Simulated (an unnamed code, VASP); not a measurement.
# AlH3: VASP beside the unnamed code, part 2 of 2

Wanted: the spread between two codes on one cell, functional and k mesh. The cell is taken from a series of runs on this material, whose earlier steps may have relaxed, scaled, displaced or heated it; both programs get it as it stands.

VASP 6.6.1 and the unnamed code.

So far. Step 2 (VASP: single point, PBE0): The run ends at a pressure of -0.19 GPa, with forces up to 0.027 eV/Å.

**3. The unnamed code: single point, PBE0**

Level of this step: the unnamed code beside VASP: Kohn-Sham DFT, plane waves, PBE0 (unnamed code).

The unnamed code runs on its default PAW (the set named soft_2) files.

The same cell, functional and mesh now go to the unnamed code, which takes its cutoff from its data sets.

Input file input.yaml:

```yaml
crystal:
  lattice:
    - [0.0, 4.48935055, 4.48935055]
    - [4.48935055, 0.0, 4.48935055]
    - [4.48935055, 4.48935055, 0.0]
  atoms:
    - { symbol: Al, position: [0.625, 0.125, 0.125] }
    - { symbol: Al, position: [0.125, 0.625, 0.125] }
    - { symbol: Al, position: [0.125, 0.125, 0.625] }
    - { symbol: Al, position: [0.125, 0.125, 0.125] }
    - { symbol: H, position: [0.80509041, 0.80509041, 0.19490959] }
    - { symbol: H, position: [0.19490959, 0.19490959, 0.80509041] }
    - { symbol: H, position: [0.80509041, 0.19490959, 0.80509041] }
    - { symbol: H, position: [0.19490959, 0.80509041, 0.19490959] }
    - { symbol: H, position: [0.19490959, 0.80509041, 0.80509041] }
    - { symbol: H, position: [0.80509041, 0.19490959, 0.19490959] }
    - { symbol: H, position: [0.44490959, 0.44490959, 0.05509041] }
    - { symbol: H, position: [0.05509041, 0.05509041, 0.44490959] }
    - { symbol: H, position: [0.44490959, 0.05509041, 0.44490959] }
    - { symbol: H, position: [0.05509041, 0.44490959, 0.05509041] }
    - { symbol: H, position: [0.05509041, 0.44490959, 0.44490959] }
    - { symbol: H, position: [0.44490959, 0.05509041, 0.05509041] }
kpoints:
  mp_grid: { grid: [4, 4, 4] }
  band_path:
    path:
      - [0.0, 0.0, 0.0]
      - [0.5, 0.0, 0.5]
      - [0.625, 0.25, 0.625]
      - [0.375, 0.375, 0.75]
      - [0.5, 0.5, 0.5]
      - [0.5, 0.25, 0.75]
    npoints: 1
hamiltonian:
  xc: pbe0
scf:
  occupations: { method: fixed }
  n_extra_bands: 9
output:
  eigenvalues: true
```

The run is started by

```bash
$ dft run input.yaml --threads 3 --pin off --max-ram 92160MiB --backend cuda --events-out ev --progress --plain --runs-dir out --devices 1 --max-vram 13GiB
```

Numbers of over 12 decimals in the logs are rounded to 6 here.

The log of the run:

```text
scf.n_extra_bands = 9 over 12 filled bands (N_el = 24.0): the run solves 21 bands
GPUs: using 1 of 1 available (devices: 1).
Engine: dft, x86_64-unknown-linux-gnu
Pseudopotentials: kind: paw
Pseudopotential: Al, paw, valence charge 3, recommended cutoff 420 eV (normal), Al.paw
Pseudopotential: H, paw, valence charge 1, recommended cutoff 420 eV (normal), H.paw
Functional definition: PBE0
  parameter a = 0.25
  parameter kappa = 0.804
  parameter beta = 0.066725
  exchange = (1 - a)*pbe_x(kappa = kappa, mu = beta*pi^2/3) + a*exact_x
  correlation = pbe_c(beta = beta)
davidson cushion auto → on  (no smearing: the cushion is to keep the highest requested band from converging to the state above it; pin scf.eigensolver.cushion to override)
device memory: the entry about to start is reckoned to put 1.9 GiB on a device that reports 33.0 GiB free (of which the cap on the GPU budget leaves the run 13.0 GiB)
GPU FFT provider: cuFFT
GPU libraries: cuBLAS 13.8.2, cuFFT 12.4.0, cuSOLVER 12.3.4
Crystal: 16 atoms, lattice volume = 180.959 Å³
Basis set: ecut = 420 eV, 3527 PW (Γ)
Bands: 21, of which v1, the nominal top of the filled ones, is band 12 counted from 1 (11 counted from 0)
Symmetry: 48 space group operations
Space group: Fd-3m (ITA 227), of the structure as read, at distance tolerance 5.7e-5 Å
k-points: 8 of 64
Non-local potential: Al, projectors of the file, l = 0: 2, l = 1: 2, l = 2: 1
Non-local potential: H, projectors of the file, l = 0: 2, l = 1: 1
PAW form: soft (Blöchl's): semilocal exchange-correlation on the pseudo side does not see the compensation charge
PAW frozen core: Al, regenerated for the run's functional, and the local potential with it (the file was generated under x = pbe(κ = 0.804, μ = 0.219515), c = pbe(β = 0.066725))
PAW one-centre angular grid: Al, 110 points (default); XC on 64 Gauss nodes
PAW one-centre angular grid: H, 110 points (default); XC on 64 Gauss nodes
Initial density: superposition of atomic densities (neutral atoms: chi_scale 0, normalization atom), corrected by the library's trained network
Initial wavefunctions: pseudopotential atomic-orbital guess
GPU buffer pool allocated for 91125 grid points (all kernels)
GPU transforms: local potential and band sums: pruned to the plane-wave sphere, on 45×45×45
Functional: x = pbe(κ = 0.804, μ = 0.219515), c = pbe(β = 0.066725), warm-up for x = 0.75 pbe(κ = 0.804, μ = 0.219515) + 0.25 exact, c = pbe(β = 0.066725)
SCF iter   1: F=—  HF=-2340.625454 eV  |F-HF|=—  |Δ(HF+E_count)|=         —  Δρ=1.76e-3  dr2=4.14e-3  ethr=1.77e-3  ⟨swp⟩=9.2  Hψ=1055  notcnv=0
preconditioner: auto → none  [insulator: Δε(μ)=3.248 eV  Ē_g=9.535 eV  n_scr=14 (ndim 8)  ℏωp=13.5 eV  f_vac=0.153]
SCF iter   2: F=-2340.632040 eV  HF=-2340.630950 eV  |F-HF|=1.09e-3  |Δ(HF+E_count)|=   5.50e-3  Δρ=8.35e-4  dr2=8.80e-4  ethr=1.72e-5  ⟨swp⟩=5.0  Hψ=595  notcnv=0
SCF 1 stopped early in 2 iterations: F = -2340.632040 eV  dr2 = 8.80e-4
  greatest PAW one-centre occupation: 0.389 electrons in one spin orbital (limit 2), on the Al atom at site 0 (counted from 0), in its partial waves of l = 0
device memory: the entry about to start is reckoned to put 2.6 GiB on a device that reports 32.8 GiB free (of which the cap on the GPU budget leaves the run 13.0 GiB)
GPU FFT provider: cuFFT
GPU libraries: cuBLAS 13.8.2, cuFFT 12.4.0, cuSOLVER 12.3.4
Initial density: handed on by an earlier stage of this run
Initial wavefunctions: those handed on with the density
GPU buffer pool allocated for 91125 grid points (all kernels)
GPU transforms: local potential and band sums: pruned to the plane-wave sphere, on 45×45×45
Functional: x = 0.75 pbe(κ = 0.804, μ = 0.219515) + 0.25 exact, c = pbe(β = 0.066725)
Exchange kernel: α = 0.2500, full range, Wigner–Seitz truncation, v(0) = 17745.4011 eV·Å³, q-mesh 4×4×4, nearest image of the exchange supercell L = 25.40 Å, pair-density grid 24×24×24, without the augmentation charges, whose exchange is taken in its separable form by FFT convolution over the k-point mesh (sized by the pseudopotential files, 36×36×36 at the most), smooth part of the exact exchange by density-matrix convolution in up to 2.60 GiB of GPU memory as planned if the GPU has room (build and FFT work areas not counted)
Frozen-core exchange: fock
SCF iter   1: F=—  HF=-2343.621380 eV  |F-HF|=—  |Δ(HF+E_count)|=         —  Δρ=2.13e-3  dr2=8.16e-3  ethr=3.66e-5  ⟨swp⟩=7.6  Hψ=837  notcnv=0
preconditioner: auto → none  [insulator: Δε(μ)=5.047 eV  Ē_g=11.785 eV  n_scr=14 (ndim 8)  ℏωp=13.5 eV  f_vac=0.152]
SCF iter   2: F=—  HF=-2343.618620 eV  |F-HF|=—  |Δ(HF+E_count)|=   2.76e-3  Δρ=1.00e-3  dr2=3.21e-3  ethr=3.09e-5  ⟨swp⟩=3.0  Hψ=406  notcnv=0
SCF iter   3: F=—  HF=-2343.630235 eV  |F-HF|=—  |Δ(HF+E_count)|=   1.16e-2  Δρ=4.16e-4  dr2=3.84e-4  ethr=5.29e-6  ⟨swp⟩=4.1  Hψ=576  notcnv=0
iter 4 solved again at ethr=1.81e-8 eV; its pass at ethr=1.14e-6 eV (dr2=4.33e-6 eV) is discarded
SCF iter   4: F=—  HF=-2343.630124 eV  |F-HF|=—  |Δ(HF+E_count)|=   1.11e-4  Δρ=4.34e-5  dr2=4.22e-5  ethr=1.81e-8  ⟨swp⟩=4.5  Hψ=1008  notcnv=0
eigensolver tolerance schedule: the retry pair's looser diagonalisation over-reported the residual by 0.21 of it (diagonalisation noise at 0.21 of the residual, at the tolerance the schedule requests for it); recorded, not acted on — ethr = c·dr2/N_el stays at c = 1.0e-1
SCF iter   5: F=-2343.630365 eV  HF=-2343.630370 eV  |F-HF|=4.94e-6  |Δ(HF+E_count)|=   2.46e-4  Δρ=8.30e-5  dr2=1.13e-5  ethr=1.50e-8  ⟨swp⟩=5.4  Hψ=680  notcnv=0
SCF 2 stopped early in 5 iterations: F = -2343.630365 eV  dr2 = 1.13e-5
  greatest PAW one-centre occupation: 0.383 electrons in one spin orbital (limit 2), on the Al atom at site 2 (counted from 0), in its partial waves of l = 0
hybrid outer 1: dexx = +1.437e-2 eV, tail = 2.72e-5 eV
GPU FFT provider: cuFFT
GPU libraries: cuBLAS 13.8.2, cuFFT 12.4.0, cuSOLVER 12.3.4
GPU buffer pool allocated for 91125 grid points (all kernels)
GPU transforms: local potential and band sums: pruned to the plane-wave sphere, on 45×45×45
Exchange kernel: α = 0.2500, full range, Wigner–Seitz truncation, v(0) = 17745.4011 eV·Å³, q-mesh 4×4×4, nearest image of the exchange supercell L = 25.40 Å, pair-density grid 24×24×24, without the augmentation charges, whose exchange is taken in its separable form by FFT convolution over the k-point mesh (sized by the pseudopotential files, 36×36×36 at the most), smooth part of the exact exchange by density-matrix convolution in up to 2.60 GiB of GPU memory as planned if the GPU has room (build and FFT work areas not counted)
Frozen-core exchange: fock
SCF iter   1: F=—  HF=-2343.630442 eV  |F-HF|=—  |Δ(HF+E_count)|=         —  Δρ=3.07e-5  dr2=1.88e-6  ethr=5.67e-7  ⟨swp⟩=2.5  Hψ=380  notcnv=0
preconditioner: auto → none  [insulator: Δε(μ)=5.076 eV  Ē_g=11.801 eV  n_scr=14 (ndim 8)  ℏωp=13.5 eV  f_vac=0.152]
iter 2 solved again at ethr=1.10e-10 eV; its pass at ethr=5.61e-9 eV (dr2=2.65e-8 eV) is discarded
SCF iter   2: F=-2343.630442 eV  HF=-2343.630442 eV  |F-HF|=7.38e-9  |Δ(HF+E_count)|=   4.63e-7  Δρ=5.23e-6  dr2=4.77e-8  ethr=1.10e-10  ⟨swp⟩=4.8  Hψ=1014  notcnv=0  defer=1
SCF 3 converged in 2 iterations: F = -2343.630442 eV  dr2 = 4.77e-8
  greatest PAW one-centre occupation: 0.383 electrons in one spin orbital (limit 2), on the Al atom at site 1 (counted from 0), in its partial waves of l = 0
hybrid outer 2: dexx = +1.487e-7 eV, tail = 1.02e-7 eV, Δε = 1.28e-3 eV (about 1.87e-4 eV left of the loop's levels)
the search or the solves at the SCF's close seem to have found levels that the self-consistency loop had missed (the run counts 1). By its estimate they hold under 1e-12 electrons; where the run keeps them, the occupations were computed again with them
device memory: the entry about to start is reckoned to put 0.7 GiB on a device that reports 35.9 GiB free (of which the cap on the GPU budget leaves the run 13.0 GiB)
NSCF: frozen V_eff on 6 k-points
hybrid SCF converged: 2 outer / 7 inner (+2 warm-up), last move |dexx| = 1.49e-7 eV, tail = 1.02e-7 eV
Stability not checked: this state was not tested for a lower state beside it, because the functional holds exact exchange (a hybrid, or Hartree-Fock), whose exchange loop this test does not read (fock_operator; see scf.lower_state_search)
Free energy (F): -2343.630442 eV
Frozen-core exchange: fock
Harris-Foulkes:  -2343.630442 eV  (|F-HF|=7.38e-9)
Internal energy: -2343.630442 eV  (E = F + TS)
E sigma→0 (E₀):  -2343.630442 eV
Fermi energy:    -1.232397 eV
--- Per-component energies (eV) ---
  E_band       = -130.585950
  E_kinetic    = 269.055627
  E_local      = -410.454067  (includes V_loc(G=0)·N_el)
  E_nonlocal   = 55.084036
  E_hartree    = 136.324920
  E_xc         = -209.139988
  E_vxc        = -201.716765  (∫ρ·V_xc dr)
  E_exx        = -47.484289  (= α·E_x^exact, valence–valence)
  E_paw        = -1892.160469  (= ΣΔE_a)
  E_vpaw       = -20.221415  (= ΣTr[D̂ρ^β])
  E_aug_tail   = -0.015810  (compensation charges beyond the density's cutoff)
  E_ewald      = -244.664101
  E_core_change = -0.176301  (= ΣΔE_core)
  E_smearing   = -0.000000  (= −TS)
  E_closure    = -0.000000  (closes the sum)
  Σ components = -2343.630442   (vs F -2343.630442, Δ=0.00e0)
--- Band table (eV; the first three rows and the last of 8) ---
  k-point 0: bands = [... 8 lower, -5.0507, -5.0507, -1.2324, -1.2324, 4.0291, 5.5488, 5.5488, 5.5488, ... 5 higher]
  k-point 1: bands = [... 8 lower, -4.5059, -4.1340, -1.7223, -1.7223, 4.6056, 5.1079, 5.9989, 6.1368, ... 5 higher]
  k-point 2: bands = [... 8 lower, -3.5351, -3.0727, -2.5943, -2.5943, 4.2528, 5.0293, 6.0497, 6.0497, ... 5 higher]
  k-point 7: bands = [... 8 lower, -3.2528, -3.2528, -2.4283, -2.4283, 4.1563, 4.1563, 5.9441, 5.9441, ... 5 higher]
```

Wall time 28 s (1 × NVIDIA H100 80GB HBM3 (shared by up to 6 runs) with 3 threads of AMD EPYC 7R13 (Zen 3), shared host); peak memory 1.1 GiB.

The column dr2 measures how far the density is from self-consistency, as an energy; F and HF (Harris–Foulkes) agree once it is small.

**4. Comparison**

Known differences besides the potentials themselves: exact exchange at q = 0 is treated differently, which shows on coarse meshes; VASP keeps PBE cores, the unnamed code makes them for the functional; fixed occupations in the unnamed code, narrow Gaussian smearing in VASP; the cutoff is 420 eV in the unnamed code and 400 eV in VASP; VASP takes a coarser grid for exact exchange (PRECFOCK = Fast). Total energies have different zeros and are not compared.

The two programs side by side:

```csv
quantity,unnamed code,VASP,difference
gap on the k mesh (eV),5.076,5.018,+0.058
```

A gap on the mesh is an upper bound, since the band edges may lie between its points.

**5. What came out**

```
difference in gap on the k mesh (single point, PBE0) : 0.058 eV
```

**Reading.** The difference in gap on the k mesh is 0.058 eV (single point, PBE0), within the 0.08 eV picked in this series as the mark of a large difference. How closely two codes agree says nothing of how well the functional describes the real material.

[Lines on the potential files, build, host, timing and source positions are cut from VASP's logs without a mark.]

[Logs are printed without paths, hosts, clocks, repeated set-up lines and the standing remarks that a program may print on its own settings, such as how far it seeks lower states.]

[Hosts, paths, dates, database ids (printed as entryN), source tags and the programs' standing remarks are cut or masked in the printed files.]

[VASP runs that did not converge can be left out without a line of their own.]
